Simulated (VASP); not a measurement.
Crystal: InAg.

```
CELL_PARAMETERS angstrom
3.46479 0.00000 0.00000
0.00000 3.46479 0.00000
0.00000 0.00000 3.46479
ATOMIC_POSITIONS crystal
In 0.50000 0.50000 0.50000
Ag 0.00000 0.00000 0.00000
```

The cell comes from a database or a generator and needn't be the stable form of this composition.

```yaml
Program: VASP 6.6.1
Task: relaxation of cell and atoms
Functional: PBEsol
Potentials_or_basis: VASP PAW PBE potentials, release 64 (In_d, Ag)
Cutoff: 600 eV
k_mesh: 8 × 8 × 8
Occupations: fermi-dirac, width 0.05 eV
Spin: no spin polarisation
```

At the start: pressure -2.6 GPa; volume 20.80 Å³/atom.

Task: How do energy, volume and symmetry change on relaxing?

Result: Over 3 steps the energy falls by 6.6 meV/atom and the volume is 20.01 Å³/atom (-3.8 %); space group Pm-3m (No. 221, to 0.05 Å).

Step by step:
| step | energy change (eV) | largest force (eV/Å) | pressure (GPa) | volume (Å³) |
| --- | --- | --- | --- | --- |
| 1 | 0.0000 | 0.0000 | -2.56 | 41.59 |
| 2 | -0.0124 | 0.0000 | 0.76 | 39.62 |
| 3 | -0.0133 | 0.0000 | 0.01 | 40.01 |

Final structure:
```cif
data_structure
_symmetry_space_group_name_H-M 'P 1'
_symmetry_Int_Tables_number 1
_cell_length_a 3.4203
_cell_length_b 3.4203
_cell_length_c 3.4203
_cell_angle_alpha 90.000
_cell_angle_beta 90.000
_cell_angle_gamma 90.000
_cell_volume 40.01
loop_
_atom_site_label
_atom_site_type_symbol
_atom_site_fract_x
_atom_site_fract_y
_atom_site_fract_z
_atom_site_occupancy
In1 In 0.50000 0.50000 0.50000 1
Ag1 Ag 0.00000 0.00000 0.00000 1
```

Caveat: the PAW data sets were made with another functional, which shifts forces and pressure a little.

The PBEsol cell relaxation behind this (2 atoms in its input) took 34 s (wall time) on one MPI rank of Intel Xeon Platinum 8488C (Sapphire Rapids). Launch command: `mpirun -np 1 vasp_std > vasp.out`. The host was shared with other jobs, which can slow a run.
